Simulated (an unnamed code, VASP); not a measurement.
# CuRhO2: VASP beside the unnamed code, part 2 of 2

Wanted: the spread between two codes on one cell, functional and k mesh.

VASP 6.6.1 and the unnamed code.

So far: Starting point; VASP: single point, LDA.

The database entry behind the starting cell differs from later determinations by our own check (c about 0.4 % long), so it need not match the best structure at ambient conditions.

## 3. The unnamed code: single point, LDA

Level of this step: the unnamed code beside VASP: Kohn-Sham DFT, plane waves, LDA (unnamed code).

The unnamed code runs on its default PAW (the set named soft_2) files.

The same cell, functional (in two slightly different forms), mesh and smearing now go to the unnamed code, which takes its cutoff from its data sets.

input.yaml reads:

```yaml
crystal:
  lattice:
    - [-6.15, 0.0, 0.0]
    - [3.075, -5.3260562334, 0.0]
    - [-3.075, -1.7753520778, 5.7216666667]
  atoms:
    - { symbol: Cu, position: [0.5, 0.5, 0.0], spin: 1.0 }
    - { symbol: Rh, position: [0.5, 0.0, 0.5] }
    - { symbol: Rh, position: [0.5, 0.5, 0.5] }
    - { symbol: Rh, position: [0.0, 0.0, 0.5] }
    - { symbol: Rh, position: [0.0, 0.5, 0.5] }
    - { symbol: Cu, position: [0.5, 0.0, 0.0], spin: 1.0 }
    - { symbol: Cu, position: [0.0, 0.5, 0.0], spin: 1.0 }
    - { symbol: Cu, position: [0.0, 0.0, 0.0], spin: 1.0 }
    - { symbol: O, position: [0.722, 0.611, 0.667] }
    - { symbol: O, position: [0.722, 0.111, 0.667] }
    - { symbol: O, position: [0.222, 0.611, 0.667] }
    - { symbol: O, position: [0.222, 0.111, 0.667] }
    - { symbol: O, position: [0.278, 0.389, 0.333] }
    - { symbol: O, position: [0.278, 0.889, 0.333] }
    - { symbol: O, position: [0.778, 0.389, 0.333] }
    - { symbol: O, position: [0.778, 0.889, 0.333] }
hamiltonian:
  xc: lda
  pseudopotentials: { kind: paw }
magnetization:
  spin_polarized: true
kpoints:
  mp_grid: { grid: [4, 3, 3] }
scf:
  occupations: { method: gaussian, width: 0.05 }
  n_extra_bands: 12
output:
  forces: true
  stress: true
  eigenvalues: true
```

The run is started by

```sh
$ dft run input.yaml --threads 4 --pin off --max-ram 9216MiB --backend cpu --events-out ev --progress --plain --runs-dir out
```

Numbers of over 12 decimals in the logs are rounded to 6 here.

The program printed:

```text
Warning: crystal.symmetry: narrowed to the stabiliser of the k-point mesh — unitary ops 48 → 8; excluded 40 operations that carry a point of the 4×3×3 mesh (shift [0, 0, 0]) off the mesh (the run samples exactly the mesh kpoints.mp_grid names, as under crystal.symmetry.detect: false, and its converged state has the mesh's symmetry, not the crystal's; ε∞, the Born charges and the force constants of a linear response (`dielectric:` by the response, `phonons.method: dfpt`) are averaged over those of the crystal's operations that the state keeps within a tolerance, where `mesh_tensors`, `unaveraged_element` or `gamma_mean_max_change_ev_ang2` stands beside them; [rest of the remark cut]
Warning: the band count 108 (scf.n_extra_bands) hosts the net moment |M| = 4.0000 μB (N_el = 192) but caps the reachable moment at 2·n_bands − N_el = 24.0000 μB, below the 118 bands that the automatic rule leaves for it — a moment growing past the seed, or the majority channel's smearing tail, pins there with fewer empty majority states than that count leaves; raise or omit scf.n_extra_bands unless the cap is intended
scf.n_extra_bands = 12 over 96 filled bands (N_el = 192.0): the run solves 108 bands
Engine: dft, aarch64-unknown-linux-gnu
Pseudopotentials: kind: paw
Pseudopotential: Cu, paw, valence charge 19, recommended cutoff 420 eV (normal), Cu.paw
Pseudopotential: Rh, paw, valence charge 17, recommended cutoff 420 eV (normal), Rh.paw
Pseudopotential: O, paw, valence charge 6, recommended cutoff 420 eV (normal), O.paw
Functional definition: SPW92
  exchange = slater_x
  correlation = pw_c
Crystal: 16 atoms, lattice volume = 187.415 Å³
Basis set: ecut = 420 eV, 3721 PW (Γ)
Bands: 108, of which v1, the nominal top of the filled ones, is band 96 counted from 1 (95 counted from 0)
Symmetry: 8 space group operations
k-points: 19 of 36
Non-local potential: Cu, projectors of the file, l = 0: 3, l = 1: 2, l = 2: 3, l = 3: 1
Non-local potential: Rh, projectors of the file, l = 0: 3, l = 1: 2, l = 2: 2, l = 3: 1
Non-local potential: O, projectors of the file, l = 0: 2, l = 1: 2, l = 2: 1
PAW form: soft (Blöchl's): semilocal exchange-correlation on the pseudo side does not see the compensation charge
PAW frozen core: Cu, regenerated for the run's functional, and the local potential with it (the file was generated under x = pbe(κ = 0.804, μ = 0.219515), c = pbe(β = 0.066725))
PAW frozen core: Rh, regenerated for the run's functional, and the local potential with it (the file was generated under x = pbe(κ = 0.804, μ = 0.219515), c = pbe(β = 0.066725))
PAW frozen core: O, regenerated for the run's functional, and the local potential with it (the file was generated under x = pbe(κ = 0.804, μ = 0.219515), c = pbe(β = 0.066725))
PAW one-centre angular grid: Cu, 590 points (default); XC on 64 Gauss nodes
PAW one-centre angular grid: Rh, 590 points (default); XC on 64 Gauss nodes
PAW one-centre angular grid: O, 110 points (default); XC on 64 Gauss nodes
Initial density: superposition of atomic densities (chi_scale 0.1, normalization cell, long waves kept (reshape's long-wave potential 0.57 eV rms))
Starting moments: Σ|m| = 4 μB on 4 of 16 sites
Initial wavefunctions: pseudopotential atomic-orbital guess
Functional: x = slater, c = lda
SCF iter   1: F=—  HF=-55779.911148 eV  |F-HF|=—  |Δ(HF+E_count)|=         —  Δρ=1.35e-1 (↑7.42e-2 ↓1.35e-1)  dr2=1.10e2  dr2_m=7.82e0  M=0.203 μB ∫|m|=0.517 μB  β_m=0.30  ethr=3.10e-3  ⟨swp⟩=5.1  Hψ=13305  notcnv=0  defer=2
preconditioner: auto → Kerker (q_TF=auto, 2.739 Å⁻¹)  [metal: Δε(μ)=0.006 eV  Ē_g=8.989 eV  σ=0.050 eV  W_gap=0.06  n_scr=58 (ndim 8)  ℏωp=30.7 eV  f_vac=0.006  D(μ)=19.12/eV (n_scr^D=264)]
spin=Collinear: Kerker preconditioning applied to the charge; magnetization (m = ρ↑ − ρ↓) channel mixes plain (no charge-response kernel on spin).
SCF iter   2: F=—  HF=-55771.938038 eV  |F-HF|=—  |Δ(HF+E_count)|=    7.97e0  Δρ=7.22e-2 (↑7.22e-2 ↓6.29e-2)  dr2=1.43e1  dr2_m=3.75e0  M=0.009 μB ∫|m|=0.536 μB  β_m=0.30  ethr=3.10e-3  ⟨swp⟩=2.4  Hψ=8390  notcnv=0  defer=153
preconditioner: auto → Resta (q_TF=auto, 2.739 Å⁻¹)  ε∞=15.3  [insulator: Δε(μ)=0.102 eV  Ē_g=8.121 eV  σ=0.050 eV  W_gap=0.82  n_scr=58 (ndim 8)  ℏωp=30.7 eV  f_vac=0.011  D(μ)=0.92/eV (n_scr^D=0)  ε∞_Penn≈15.3]
spin=Collinear: Resta preconditioning applied to the charge; magnetization (m = ρ↑ − ρ↓) channel mixes plain (no charge-response kernel on spin).
SCF iter   3: F=—  HF=-55770.344394 eV  |F-HF|=—  |Δ(HF+E_count)|=    1.59e0  Δρ=4.79e-2 (↑4.41e-2 ↓4.79e-2)  dr2=7.30e0  dr2_m=2.03e0  M=0.000 μB ∫|m|=0.401 μB  β_m=0.30  ethr=3.10e-3  ⟨swp⟩=2.0  Hψ=6471  notcnv=0  defer=238
SCF iter   4: F=—  HF=-55769.392727 eV  |F-HF|=—  |Δ(HF+E_count)|=   9.52e-1  Δρ=3.35e-2 (↑3.35e-2 ↓1.98e-2)  dr2=1.16e0  dr2_m=1.04e0  M=0.000 μB ∫|m|=0.353 μB  β_m=0.30  ethr=3.10e-3  ⟨swp⟩=2.9  Hψ=7795  notcnv=0  defer=221
SCF iter   5: F=—  HF=-55769.355230 eV  |F-HF|=—  |Δ(HF+E_count)|=   3.75e-2  Δρ=2.45e-2 (↑2.45e-2 ↓1.50e-2)  dr2=5.44e-1  dr2_m=5.62e-1  M=0.000 μB ∫|m|=0.278 μB  β_m=0.30  ethr=6.04e-4  ⟨swp⟩=2.1  Hψ=5227  notcnv=0  defer=217
[...]
SCF iter   9: F=—  HF=-55769.266546 eV  |F-HF|=—  |Δ(HF+E_count)|=   3.13e-2  Δρ=5.40e-3 (↑3.88e-3 ↓5.40e-3)  dr2=1.10e-1  dr2_m=1.03e-3  M=0.000 μB ∫|m|=0.024 μB  β_m=0.48  ethr=1.12e-5  ⟨swp⟩=2.0  Hψ=7722  notcnv=0  defer=219
SCF iter  10: F=—  HF=-55769.245409 eV  |F-HF|=—  |Δ(HF+E_count)|=   2.11e-2  Δρ=4.91e-4 (↑4.91e-4 ↓3.21e-4)  dr2=1.98e-3  dr2_m=5.26e-5  M=0.000 μB ∫|m|=0.014 μB  β_m=0.53  ethr=1.12e-5  ⟨swp⟩=2.1  Hψ=7875  notcnv=0  defer=219
SCF iter  11: F=—  HF=-55769.245067 eV  |F-HF|=—  |Δ(HF+E_count)|=   3.42e-4  Δρ=2.81e-4 (↑2.81e-4 ↓1.96e-4)  dr2=1.07e-3  dr2_m=1.43e-5  M=0.000 μB ∫|m|=0.007 μB  β_m=0.66  ethr=1.03e-6  ⟨swp⟩=2.1  Hψ=5835  notcnv=0  defer=208
SCF iter  12: F=—  HF=-55769.244946 eV  |F-HF|=—  |Δ(HF+E_count)|=   1.21e-4  Δρ=2.19e-4 (↑2.19e-4 ↓2.16e-4)  dr2=2.97e-4  dr2_m=2.32e-7  M=0.000 μB ∫|m|=0.001 μB  β_m=0.83  ethr=5.56e-7  ⟨swp⟩=2.0  Hψ=5957  notcnv=0  defer=208
SCF iter  13: F=—  HF=-55769.244881 eV  |F-HF|=—  |Δ(HF+E_count)|=   6.46e-5  Δρ=7.18e-5 (↑5.82e-5 ↓7.18e-5)  dr2=3.24e-5  dr2_m=1.56e-7  M=0.000 μB ∫|m|=0.000 μB  β_m=0.80  ethr=1.55e-7  ⟨swp⟩=2.0  Hψ=5185  notcnv=0  defer=208
SCF iter  14: F=—  HF=-55769.244822 eV  |F-HF|=—  |Δ(HF+E_count)|=   5.94e-5  Δρ=5.46e-5 (↑5.46e-5 ↓3.70e-5)  dr2=1.03e-5  dr2_m=1.57e-7  M=0.000 μB ∫|m|=0.000 μB  β_m=0.90  ethr=1.69e-8  ⟨swp⟩=2.0  Hψ=5955  notcnv=0  defer=208
SCF iter  15: F=—  HF=-55769.244822 eV  |F-HF|=—  |Δ(HF+E_count)|=   1.19e-8  Δρ=1.25e-5 (↑1.25e-5 ↓3.76e-6)  dr2=3.68e-7  dr2_m=4.72e-8  M=0.000 μB ∫|m|=0.000 μB  β_m=0.92  ethr=5.38e-9  ⟨swp⟩=2.0  Hψ=4825  notcnv=0  defer=208
SCF iter  16: F=—  HF=-55769.244822 eV  |F-HF|=—  |Δ(HF+E_count)|=   6.79e-9  Δρ=1.66e-6 (↑1.66e-6 ↓6.86e-7)  dr2=3.29e-9  dr2_m=1.85e-9  M=0.000 μB ∫|m|=0.000 μB  β_m=0.95  ethr=5.21e-11  ⟨swp⟩=8.7  Hψ=14653  notcnv=0
SCF iter  17: F=-55769.244822 eV  HF=-55769.244822 eV  |F-HF|=2.18e-11  |Δ(HF+E_count)|=  1.02e-10  Δρ=2.01e-7 (↑1.76e-7 ↓2.01e-7)  dr2=1.37e-10  dr2_m=3.06e-11  M=0.000 μB ∫|m|=0.000 μB  ethr=1.71e-12  ⟨swp⟩=2.3  Hψ=8034  notcnv=0
SCF 1 converged in 17 iterations: F = -55769.244822 eV  dr2 = 1.37e-10
  greatest PAW one-centre occupation: 1.000 electrons in one spin orbital (limit 2), on the Cu atom at site 7 (counted from 0), in its partial waves of l = 0
WARN: the starting moments were not kept: the SCF closed with an absolute magnetisation of 7.7e-6 μB, where they sum to 4 μB in size (4 sites). That is at most 0.1 of that sum. Measured as dr2_m measures the in/out step, that magnetisation stands 5.7e-12 eV from none, at or under the dr2_threshold of 1.0e-7 eV: it is no larger than a step whose dr2_m would equal this threshold. The system may hold no moment; this SCF [...]
SCF converged after 17 iterations
Magnetization: 0.0000 μB (96.0000 up, 96.0000 down)
Absolute magnetization: 0.0000 μB (∫|ρ↑−ρ↓|, with the PAW one-centre terms)
Spin contamination: 0.0000 ħ² per cell (⟨S²⟩ above its minimum at these occupations)
Per-site moments (μB) at R_I (Å): [(-4.642559055635036e-7, 0.785942), (1.1398427824733705e-7, 0.831665), (1.1398427753553863e-7, 0.831665), (1.1398427820517306e-7, 0.831665), (1.1398427762916379e-7, 0.831665), (-4.6425590495703163e-7, 0.785942), (-4.6425590572388836e-7, 0.785942), (-4.6425590506999417e-7, 0.785942), (-2.0850684290408436e-7, 0.785942), (-2.085068427495311e-7, 0.785942), (-2.0850684303472612e-7, 0.785942), (-2.085068427680195e-7, 0.785942), (-2.085068427778827e-7, 0.785942), (-2.085068429608674e-7, 0.785942), (-2.0850684288470266e-7, 0.785942), (-2.0850684293336195e-7, 0.785942)]
Free energy (F): -55769.244822 eV
Harris-Foulkes:  -55769.244822 eV  (|F-HF|=2.18e-11)
Internal energy: -55769.244822 eV  (E = F + TS)
E sigma→0 (E₀):  -55769.244822 eV
Fermi energy:    12.519252 eV
--- Per-component energies (eV) ---
  E_band       = -2636.658275
  E_kinetic    = 4876.261860
  E_local      = -30010.547825  (includes V_loc(G=0)·N_el)
  E_nonlocal   = 3442.365150
  E_hartree    = 12288.781518
  E_xc         = -1802.322004
  E_vxc        = -2299.115105  (∫ρ·V_xc dr)
  E_paw        = -21419.438745  (= ΣΔE_a)
  E_vpaw       = -3223.210720  (= ΣTr[D̂ρ^β])
  E_aug_tail   = 0.025082  (compensation charges beyond the density's cutoff)
  E_ewald      = -23149.433800
  E_core_change = 5.063941  (= ΣΔE_core)
  E_smearing   = -0.000000  (= −TS)
  E_closure    = -0.000000  (closes the sum)
  Σ components = -55769.244822   (vs F -55769.244822, Δ=0.00e0)
--- Forces (eV/Å), atoms counted from 1 ---
  atom   1  Cu     0.00000000     0.00000000     0.00000000
  atom   2  Rh     0.00000000     0.00000000    -0.00000000
  atom   3  Rh     0.00000000     0.00000000     0.00000000
  atom   4  Rh     0.00000000    -0.00000000    -0.00000000
  atom   5  Rh    -0.00000000     0.00000000    -0.00000000
  atom   6  Cu     0.00000000     0.00000000    -0.00000000
  atom   7  Cu     0.00000000    -0.00000000    -0.00000000
  atom   8  Cu     0.00000000     0.00000000    -0.00000000
  atom   9  O      0.00056277     0.00022616     1.24266907
  atom  10  O      0.00056277     0.00022616     1.24266907
  atom  11  O      0.00056277     0.00022616     1.24266907
  atom  12  O      0.00056277     0.00022616     1.24266907
  atom  13  O     -0.00056277    -0.00022616    -1.24266907
  atom  14  O     -0.00056277    -0.00022616    -1.24266907
  atom  15  O     -0.00056277    -0.00022616    -1.24266907
  atom  16  O     -0.00056277    -0.00022616    -1.24266907
  max |Σ_I F_I| component: 2.22e-16 eV/Å
--- Stress (GPa, compression-positive) ---
       -3.555744       0.018141       0.001502
        0.018141      -3.565357       0.004247
        0.001502       0.004247     -15.507564
  P = ⅓ Tr σ = -7.5429 GPa (-75.429 kbar)
--- Band table (eV; the first three rows and the last of 38) ---
  k-point 0 ↑: bands = [... 92 lower, 11.5391, 11.8939, 11.8940, 11.8940, 13.9045, 14.0031, 14.0032, 14.0032, ... 8 higher]
  k-point 1 ↑: bands = [... 92 lower, 11.6780, 11.6781, 11.6781, 12.0920, 14.1655, 14.1656, 14.1656, 14.3813, ... 8 higher]
  k-point 2 ↑: bands = [... 92 lower, 11.6900, 11.8072, 11.9138, 11.9138, 12.8748, 13.7749, 13.7750, 13.8877, ... 8 higher]
  k-point 18 ↓: bands = [... 92 lower, 11.7120, 11.7516, 11.8035, 12.1190, 13.1105, 13.2890, 14.0744, 14.1038, ... 8 higher]
```

The job ended after 42 s (4 threads of Arm Neoverse N1, shared host; peak memory 1.1 GiB; 2.7 min of CPU time).

The run ends at a pressure of -7.54 GPa, with forces up to 1.2 eV/Å.

## 4. Differences

Known differences besides the PAW data sets themselves: the two LDA forms differ slightly; the data sets hold 192 valence electrons in the unnamed code (default PAW (the set named soft_2) files) and 152 in VASP; the cutoff is 420 eV in the unnamed code and 400 eV in VASP; the unnamed code makes its cores anew for this functional, VASP keeps those of its PBE data sets. Total energies have different zeros and are not compared.

Compared:

| quantity | unnamed code | VASP | difference |
| --- | --- | --- | --- |
| pressure (GPa) | -7.54 | -12.15 | +4.61 |
| gap on the k mesh (eV) | 0.711 | 0.700 | +0.011 |

Forces on 10 of the 16 atoms, picked by the larger force of the two programs (eV/Å; atoms numbered as in POSCAR):

| atom | unnamed code x, y, z | VASP x, y, z |
| --- | --- | --- |
| Rh3 | 0.000, 0.000, 0.000 | 0.000, 0.000, 0.000 |
| Rh4 | 0.000, 0.000, 0.000 | 0.000, 0.000, 0.000 |
| O9 | 0.001, 0.000, 1.243 | 0.000, 0.000, 1.199 |
| O10 | 0.001, 0.000, 1.243 | 0.000, 0.000, 1.199 |
| O11 | 0.001, 0.000, 1.243 | 0.000, 0.000, 1.199 |
| O12 | 0.001, 0.000, 1.243 | 0.000, 0.000, 1.199 |
| O13 | -0.001, 0.000, -1.243 | 0.000, 0.000, -1.199 |
| O14 | -0.001, 0.000, -1.243 | 0.000, 0.000, -1.199 |
| O15 | -0.001, 0.000, -1.243 | 0.000, 0.000, -1.199 |
| O16 | -0.001, 0.000, -1.243 | 0.000, 0.000, -1.199 |

The forces differ by 18 meV/Å r.m.s., which is 3.6 % of the r.m.s. force of 0.49 eV/Å (both taken over all components). The unnamed code's pressure holds a Pulay correction of 0.80 GPa; VASP's holds none.

## 5. Further runs

The difference is large enough to ask for its cause, so further runs change the set-up of one program at a time, as the table lists.

| run | r.m.s. force difference (% of the r.m.s. force) |
| --- | --- |
| as above | 3.6 |
| cores kept as stored, as VASP does, whose cores stay as stored | 4.0 |
| unnamed code's larger PAW set (cutoff 1050 eV) | 2.6 |
| norm-conserving potentials (cutoff 1252 eV) | 3.5 |

Wall times of the further runs, in the table's order: the unnamed code 42 s, the unnamed code 2.5 min and the unnamed code 2.8 min, on 4 threads of Arm Neoverse N1, shared host.

## 6. Summary of results

```yaml
r_m_s_force_difference_single_point_lda: 3.6 % of the r.m.s. force
difference_in_pressure_single_point_lda: 4.6 GPa
```

What this shows: The difference in pressure is 4.6 GPa (single point, LDA), beyond the 1 GPa picked in this series as the mark of a large difference. Also far apart in the single point, LDA pair: the difference in pressure, 4.6 GPa. For single point, LDA: no further run halves the r.m.s. force difference; only the unnamed code's side was varied, and the unnamed code's runs with other potentials lie closer to each other than to VASP, which for this quantity points to VASP's side; this was not tested here. Differences of this kind measure data sets and numerical settings, not the functional's error against experiment.

[Lines on the potential files, build, host, timing and source positions are cut from VASP's logs without a mark.]

[Logs are printed without paths, hosts, clocks, repeated set-up lines and the standing remarks that a program may print on its own settings, such as how far it seeks lower states.]

[Hosts, paths, dates, database ids (printed as entryN), source tags and the programs' standing remarks are cut or masked in the printed files.]
